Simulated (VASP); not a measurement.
# BeAlSiH (P3m1) in VASP: single point with PBE

Aim: the single point of BeAlSiH with PBE.

Program: VASP 6.6.1. These are calculated values, not measurements. Logs are shortened: lines on timing, memory, paths and dates and some standing lists are left out, and cuts for length are marked.

## 1. The cell of the first run

Symmetry: P3m1, No. 156, trigonal system. Conventional cell: a = 3.823 Å, b = 3.823 Å, c = 4.507 Å, α = 90.00°, β = 90.00°, γ = 120.00°. Be (site symmetry 3m) has 3 H at 2.32 Å as nearest neighbours. Al (site symmetry 3m) has 1 H at 0.94 Å as nearest neighbours. Around Si (site symmetry 3m) lie 3 Al at 2.35 Å. H (site symmetry 3m) has 1 Al at 0.94 Å as nearest neighbours.

The cell comes from a database or a generator and needn't be the stable form of this composition.

## 2. Single point, PBE (Ba replaced by Be, lengths x 0.851, strained and moved within the space group)

INCAR

```
PREC     = Accurate       # precision mode
ENCUT    = 520            # plane-wave cutoff, eV
EDIFF    = 1E-7           # SCF threshold, eV
ISMEAR   = 0              # smearing method
SIGMA    = 0.1            # smearing width, eV
LREAL    = False          # projectors in reciprocal space
LASPH    = True           # aspherical terms in the spheres
NELM     = 100            # most SCF steps
ALGO     = Normal         # electronic algorithm
ISIF     = 2              # what is computed and relaxed
LWAVE    = False          # write WAVECAR
LCHARG   = False          # write CHGCAR
GGA      = PE             # functional
NBANDS   = 13             # bands
```

KPOINTS

```
Automatic mesh
0
Gamma
  6 6 4
```

POSCAR

```
BeAlSiH
1.0
    3.8225252281      0.0000000000      0.0000000000
   -1.9112626141      3.3104039541      0.0000000000
    0.0000000000      0.0000000000      4.5069568316
Be Al Si H
1 1 1 1
Direct
    0.0000000000      0.0000000000      0.0177016700
    0.6666666700      0.3333333300      0.3844162885
    0.3333333300      0.6666666700      0.5647388576
    0.6666666700      0.3333333300      0.1760441840
```

Potentials or basis: VASP PAW PBE potentials, release 64 (Be, Al, Si, H).

Run with:

```
$ cat potpaw_PBE.64/Be/POTCAR potpaw_PBE.64/Al/POTCAR potpaw_PBE.64/Si/POTCAR potpaw_PBE.64/H/POTCAR > POTCAR
$ mpirun -np 1 vasp_std > vasp.out
```

OUTCAR:

```text
PREC = Accurate
   ENCUT = 520
   EDIFF = 1E-7
   ISMEAR = 0
   LREAL = False
   LASPH = True
   NELM = 100
   ISIF = 2
   GGA = PE

 ion  position               nearest neighbor table
   1  0.000  0.000  0.018-   2 2.76   2 2.76   2 2.76
   2  0.667  0.333  0.384-   4 0.94   3 2.35   3 2.35   3 2.35   1 2.76   1 2.76   1 2.76
   3  0.333  0.667  0.565-   2 2.35   2 2.35   2 2.35
   4  0.667  0.333  0.176-   2 0.94

 -----------------------------------------------------------------------------
|                                                                             |
|           W    W    AA    RRRRR   N    N  II  N    N   GGGG   !!!           |
|           W    W   A  A   R    R  NN   N  II  NN   N  G    G  !!!           |
|           W    W  A    A  R    R  N N  N  II  N N  N  G       !!!           |
|           W WW W  AAAAAA  RRRRR   N  N N  II  N  N N  G  GGG   !            |
|           WW  WW  A    A  R   R   N   NN  II  N   NN  G    G                |
|           W    W  A    A  R    R  N    N  II  N    N   GGGG   !!!           |
|                                                                             |
|     The distance between some ions is very small. Please check the          |
|     nearest-neighbor list in the OUTCAR file.                               |
|     I HOPE YOU KNOW WHAT YOU ARE DOING!                                     |
|                                                                             |
 -----------------------------------------------------------------------------

  LATTYP: Found a hexagonal cell.
 ALAT       =     3.8225252281
 C/A-ratio  =     1.1790522136

  Lattice vectors:

 A1 = (   3.8225252281,   0.0000000000,   0.0000000000)
 A2 = (  -1.9112626141,   3.3104039541,   0.0000000000)
 A3 = (   0.0000000000,   0.0000000000,   4.5069568316)

Analysis of symmetry for initial positions (statically):
=====================================================================
 Subroutine PRICEL returns:
 Original cell was already a primitive cell.

 Routine SETGRP: Setting up the symmetry group for a
 hexagonal supercell.

 Subroutine GETGRP returns: Found  6 space group operations
 (whereof  6 operations were pure point group operations)
 out of a pool of 24 trial point group operations.

The static configuration has the point symmetry C_3v.

Analysis of symmetry for dynamics (positions and initial velocities):
=====================================================================
 Subroutine PRICEL returns:
 Original cell was already a primitive cell.

 Routine SETGRP: Setting up the symmetry group for a
 hexagonal supercell.

 Subroutine GETGRP returns: Found  6 space group operations
 (whereof  6 operations were pure point group operations)
 out of a pool of 24 trial point group operations.

The dynamic configuration has the point symmetry C_3v.

 Subroutine INISYM returns: Found  6 space group operations
 (whereof  6 operations are pure point group operations),
 and found     1 'primitive' translations

----------------------------------------------------------------------------------------

                                     Primitive cell

  volume of cell :      57.0315

  direct lattice vectors                    reciprocal lattice vectors
     3.822525228  0.000000000  0.000000000     0.261607168  0.151038969  0.000000000
    -1.911262614  3.310403954  0.000000000     0.000000000  0.302077938  0.000000000
     0.000000000  0.000000000  4.506956832     0.000000000  0.000000000  0.221879205

  length of vectors
     3.822525228  3.822525228  4.506956832     0.302077938  0.302077938  0.221879205

  position of ions in fractional coordinates (direct lattice)
     0.000000000  0.000000000  0.017701670
     0.666666670  0.333333330  0.384416288
     0.333333330  0.666666670  0.564738858
     0.666666670  0.333333330  0.176044184

  ion indices of the primitive-cell ions
   primitive index   ion index
                 1           1
                 2           2
                 3           3
                 4           4

----------------------------------------------------------------------------------------

 KPOINTS: Automatic mesh

Automatic generation of k-mesh.
 Grid dimensions read from file:
 generate k-points for:    6    6    4

 Generating k-lattice:

  Cartesian coordinates                     Fractional coordinates (reciprocal lattice)
     0.043601195  0.025173161  0.000000000     0.166666667  0.000000000  0.000000000
     0.000000000  0.050346323  0.000000000     0.000000000  0.166666667  0.000000000
     0.000000000  0.000000000  0.055469801     0.000000000  0.000000000  0.250000000

  Length of vectors
     0.050346323  0.050346323  0.055469801

  Shift w.r.t. Gamma in fractional coordinates (k-lattice)
     0.000000000  0.000000000  0.000000000

 Subroutine IBZKPT returns following result:
 ===========================================

 Found     24 irreducible k-points:

 Following reciprocal coordinates:
            Coordinates               Weight
  0.000000  0.000000  0.000000      1.000000
  0.166667  0.000000  0.000000      6.000000
  0.333333  0.000000  0.000000      6.000000
  0.500000  0.000000  0.000000      3.000000
  0.166667  0.166667  0.000000      6.000000
  0.333333  0.166667  0.000000     12.000000
[... 16 lines left out ...]
  0.333333  0.166667  0.500000     12.000000
  0.333333  0.333333  0.500000      2.000000
   k-points           NKPTS =     24   k-points in BZ     NKDIM =     24   number of bands    NBANDS=     13
   number of dos      NEDOS =    301   number of ions     NIONS =      4
   total plane-waves  NPLWV =  28224
   dimension x,y,z NGX =    28 NGY =   28 NGZ =   36
   dimension x,y,z NGXF=    56 NGYF=   56 NGZF=   72
   ions per type =               1   1   1   1
   NGX,Y,Z   is equivalent  to a cutoff of  12.18, 12.18, 13.28 a.u.
   NGXF,Y,Z  is equivalent  to a cutoff of  24.36, 24.36, 26.56 a.u.
 SYSTEM =  unknown system
   PREC   = accura    normal or accurate (medium, high low for compatibility)
   ISTART =      0    job   : 0-new  1-cont  2-samecut
   ICHARG =      2    charge: 1-file 2-atom 10-const
   ISPIN  =      1    spin polarized calculation?
   LNONCOLLINEAR =      F non collinear calculations
   LSORBIT =      F    spin-orbit coupling
   LASPH  =      T    aspherical Exc in radial PAW
   ENCUT  =  520.0 eV  38.22 Ry    6.18 a.u.   7.11  7.11  8.38*2*pi/ulx,y,z
   NELM   =    100;   NELMIN=  2; NELMDL= -5     # of ELM steps
   EDIFF  = 0.1E-06   stopping-criterion for ELM
   LREAL  =      F    real-space projection
   EDIFFG = 0.1E-05   stopping-criterion for IOM
   NSW    =      0    number of steps for IOM
   IBRION =     -1    ionic relax: 0-MD 1-quasi-New 2-CG
   NFREE  =      0    steps in history (QN), initial steepest desc. (CG)
   ISIF   =      2    stress and relaxation
   ISYM   =      2    0-nonsym 1-usesym 2-fastsym
   POTIM  = 0.5000    time-step for ionic-motion
   TEBEG  =    0.0;   TEEND  =   0.0 temperature during run
   PSTRESS=    0.0 pullay stress
   NELECT =      10.0000    total number of electrons
   NUPDOWN=      -1.0000    fix difference up-down
   EMIN   =  10.00;   EMAX   =-10.00  energy-range for DOS
   EFERMI =   0.00;   METHOD = LEGACY
   ISMEAR =     0;   SIGMA  =   0.10  broadening in eV -4-tet -1-fermi 0-gaus
   EFERMI_NEDOS =   21; number of points for ismear=-14 and -15
   IALGO  =     38    algorithm
   IMIX   =      4    mixing-type and parameters
     AMIX     =   0.40;   BMIX     =  1.00
     AMIX_MAG =   1.60;   BMIX_MAG =  1.00
  volume/ion in A,a.u.               =      14.26        96.22
  Fermi-wavevector in a.u.,A,eV,Ry     =   0.916298  1.731552 11.423471  0.839601
  Thomas-Fermi vector in A             =   2.041137
   LORBIT       =      0    0 simple, 1 ext, 2 COOP (PROOUT), +10 PAW based schemes
   GGA     = PE    functional components
   LHFCALC =     F    Hartree Fock is set to
   AEXX    =    0.0000 exact exchange contribution
   IVDW    =     0    specifies the selected vdW correction
   LEPSILON=     F    determine dielectric tensor
   LRPA    =     F    only Hartree local field effects (RPA)
 non-spin polarized calculation
 Gauss-broadening in eV      SIGMA  =   0.10
  energy-cutoff  :      520.00
  volume of cell :       57.03
 maximum number of plane-waves:      1560
   NGX = 15   NGY = 15   NGZ = 17

 number of electron      10.0000000 magnetization

 Free energy of the ion-electron system (eV)
  ---------------------------------------------------
  ext. energy  EPLUGINS =         0.00000000
  ---------------------------------------------------
  free energy    TOTEN  =        -5.12513041 eV

  energy without entropy =       -5.12068799  energy(sigma->0) =       -5.12290920

 E-fermi :   4.5267     XC(G=0):  -9.2534

 val. band max:        4.4935098696   @ k =   0.1667   0.0000   0.2500
 cond. band min:       4.6165034951   @ k =   0.5000   0.0000   0.0000
 fundamental gap:      0.1229936255
 Fermi energy:         4.5266778649

 k-point     1 :       0.0000    0.0000    0.0000
  band No.  band energies     occupation
      1      -6.1375      2.00000
      2      -0.8218      2.00000
      3       2.3765      2.00000
      4       5.0989      0.00000
      5       5.0989      0.00000
      6       6.2064      0.00000
      7       6.8933      0.00000
      8       6.8933      0.00000
      9       9.1990      0.00000
     10      11.5547      0.00000
     11      12.2172      0.00000
     12      12.2172      0.00000
     13      13.5726      0.00000

 k-point     2 :       0.1667    0.0000    0.0000
  band No.  band energies     occupation
      1      -5.8078      2.00000
      2      -0.7854      2.00000
      3       2.6054      2.00000
      4       3.1878      2.00000
      5       4.2471      1.99992
      6       5.3788      0.00000
      7       7.9954      0.00000
      8       8.0145      0.00000
      9      10.0193      0.00000
     10      10.5847      0.00000
     11      11.3160      0.00000
     12      11.8531      0.00000
     13      12.7374      0.00000

 k-point     3 :       0.3333    0.0000    0.0000
  band No.  band energies     occupation
      1      -4.8567      2.00000
      2      -1.3395      2.00000
      3       1.4163      2.00000
      4       3.3796      2.00000
      5       3.5425      2.00000
      6       4.6416      0.10411
      7       7.1235      0.00000
      8       7.9789      0.00000
      9       8.8441      0.00000
     10      10.0815      0.00000
     11      11.7374      0.00000
     12      12.5413      0.00000
     13      13.6234      0.00000
[... 305 lines left out ...]
 k-point    23 :       0.3333    0.1667    0.5000
  band No.  band energies     occupation
      1      -3.4006      2.00000
      2      -2.0062      2.00000
      3       0.4063      2.00000
      4       1.7156      2.00000
      5       2.3725      2.00000
      6       4.0922      2.00000
      7       7.5057      0.00000
      8       8.3916      0.00000
      9      10.6405      0.00000
     10      11.7940      0.00000
     11      13.2259      0.00000
     12      13.9869      0.00000
     13      14.8818      0.00000

 k-point    24 :       0.3333    0.3333    0.5000
  band No.  band energies     occupation
      1      -2.5913      2.00000
      2      -2.2636      2.00000
      3       0.6214      2.00000
      4       0.9510      2.00000
      5       2.0461      2.00000
      6       2.7407      2.00000
      7       8.6922      0.00000
      8       9.4360      0.00000
      9      10.5645      0.00000
     10      12.7069      0.00000
     11      13.5232      0.00000
     12      13.9112      0.00000
     13      14.4632      0.00000

------------------------ aborting loop because EDIFF is reached ----------------------------------------

  FORCE on cell =-STRESS in cart. coord.  units (eV):
  Direction    XX          YY          ZZ          XY          YZ          ZX
  --------------------------------------------------------------------------------------
  -------------------------------------------------------------------------------------
  Total        1.3932783      1.3932783     30.7699697     -0.0000000      0.0000000     -0.0000000
  in kB       39.1411613     39.1411613    864.4162061     -0.0000000      0.0000000     -0.0000000
  external PRESSURE =     314.2328429 kB  Pullay stress =       0.0000000 kB

 VOLUME and BASIS-vectors are now :
 -----------------------------------------------------------------------------
  energy-cutoff  :      520.00
  volume of cell :       57.03
      direct lattice vectors                 reciprocal lattice vectors
     3.822525228  0.000000000  0.000000000     0.261607168  0.151038969  0.000000000
    -1.911262614  3.310403954  0.000000000     0.000000000  0.302077938  0.000000000
     0.000000000  0.000000000  4.506956832     0.000000000  0.000000000  0.221879205

 POSITION                                       TOTAL-FORCE (eV/Angst)
 -----------------------------------------------------------------------------------
      0.00000      0.00000      0.07978         0.000000     -0.000000     -0.446749
      1.91126      1.10347      1.73255         0.000000      0.000000     34.200376
     -0.00000      2.20694      2.54525        -0.000000      0.000000      2.185391
      1.91126      1.10347      0.79342         0.000000      0.000000    -35.939017
 -----------------------------------------------------------------------------------
    total drift:                               -0.000001      0.000000      0.000266

  FREE ENERGIE OF THE ION-ELECTRON SYSTEM (eV)
  ---------------------------------------------------
  free  energy   TOTEN  =        -5.1251304134 eV

  energy  without entropy=       -5.1206879882  energy(sigma->0) =       -5.12290920
```

It took 13 s on 1 thread of AMD EPYC 7R43 (Zen 3), shared host; peak memory 0.14 GiB.

Results:

```
Free energy            : -5.1251 eV
Pressure               : 31.4 GPa
Largest force          : 35.939 eV/Å
Band gap on the k mesh : none (metal or under the smearing width)
```

Forces on the atoms (eV/Å):
```
Be    0.000   0.000  -0.447
Al    0.000   0.000  34.200
Si    0.000   0.000   2.185
H     0.000   0.000 -35.939
```

Stress tensor (GPa, compression positive):
```
 3.91  0.00  0.00
 0.00  3.91  0.00
 0.00  0.00 86.44
```

Levels at points of the mesh, in eV from the Fermi level:
| k point | band 3 | band 4 | band 5 | band 6 | band 7 | band 8 |
| --- | --- | --- | --- | --- | --- | --- |
| (0.00, 0.00, 0.00) | -2.15 | 0.57 | 0.57 | 1.68 | 2.37 | 2.37 |
| (0.50, 0.00, 0.00) | -3.27 | -1.45 | -0.34 | 0.09 | 1.39 | 2.53 |
| (0.00, 0.00, 0.50) | -0.66 | 0.83 | 0.83 | 3.43 | 3.43 | 4.02 |
| (0.50, 0.00, 0.50) | -4.45 | -3.10 | -0.81 | 0.47 | 1.89 | 2.11 |

Caveat: so large a pressure means that the cell lies far from this level's equilibrium, or that cutoff or potentials fall short; forces of over 1 eV/Å show positions far from the minimum, so gaps and moduli don't describe the material at rest.
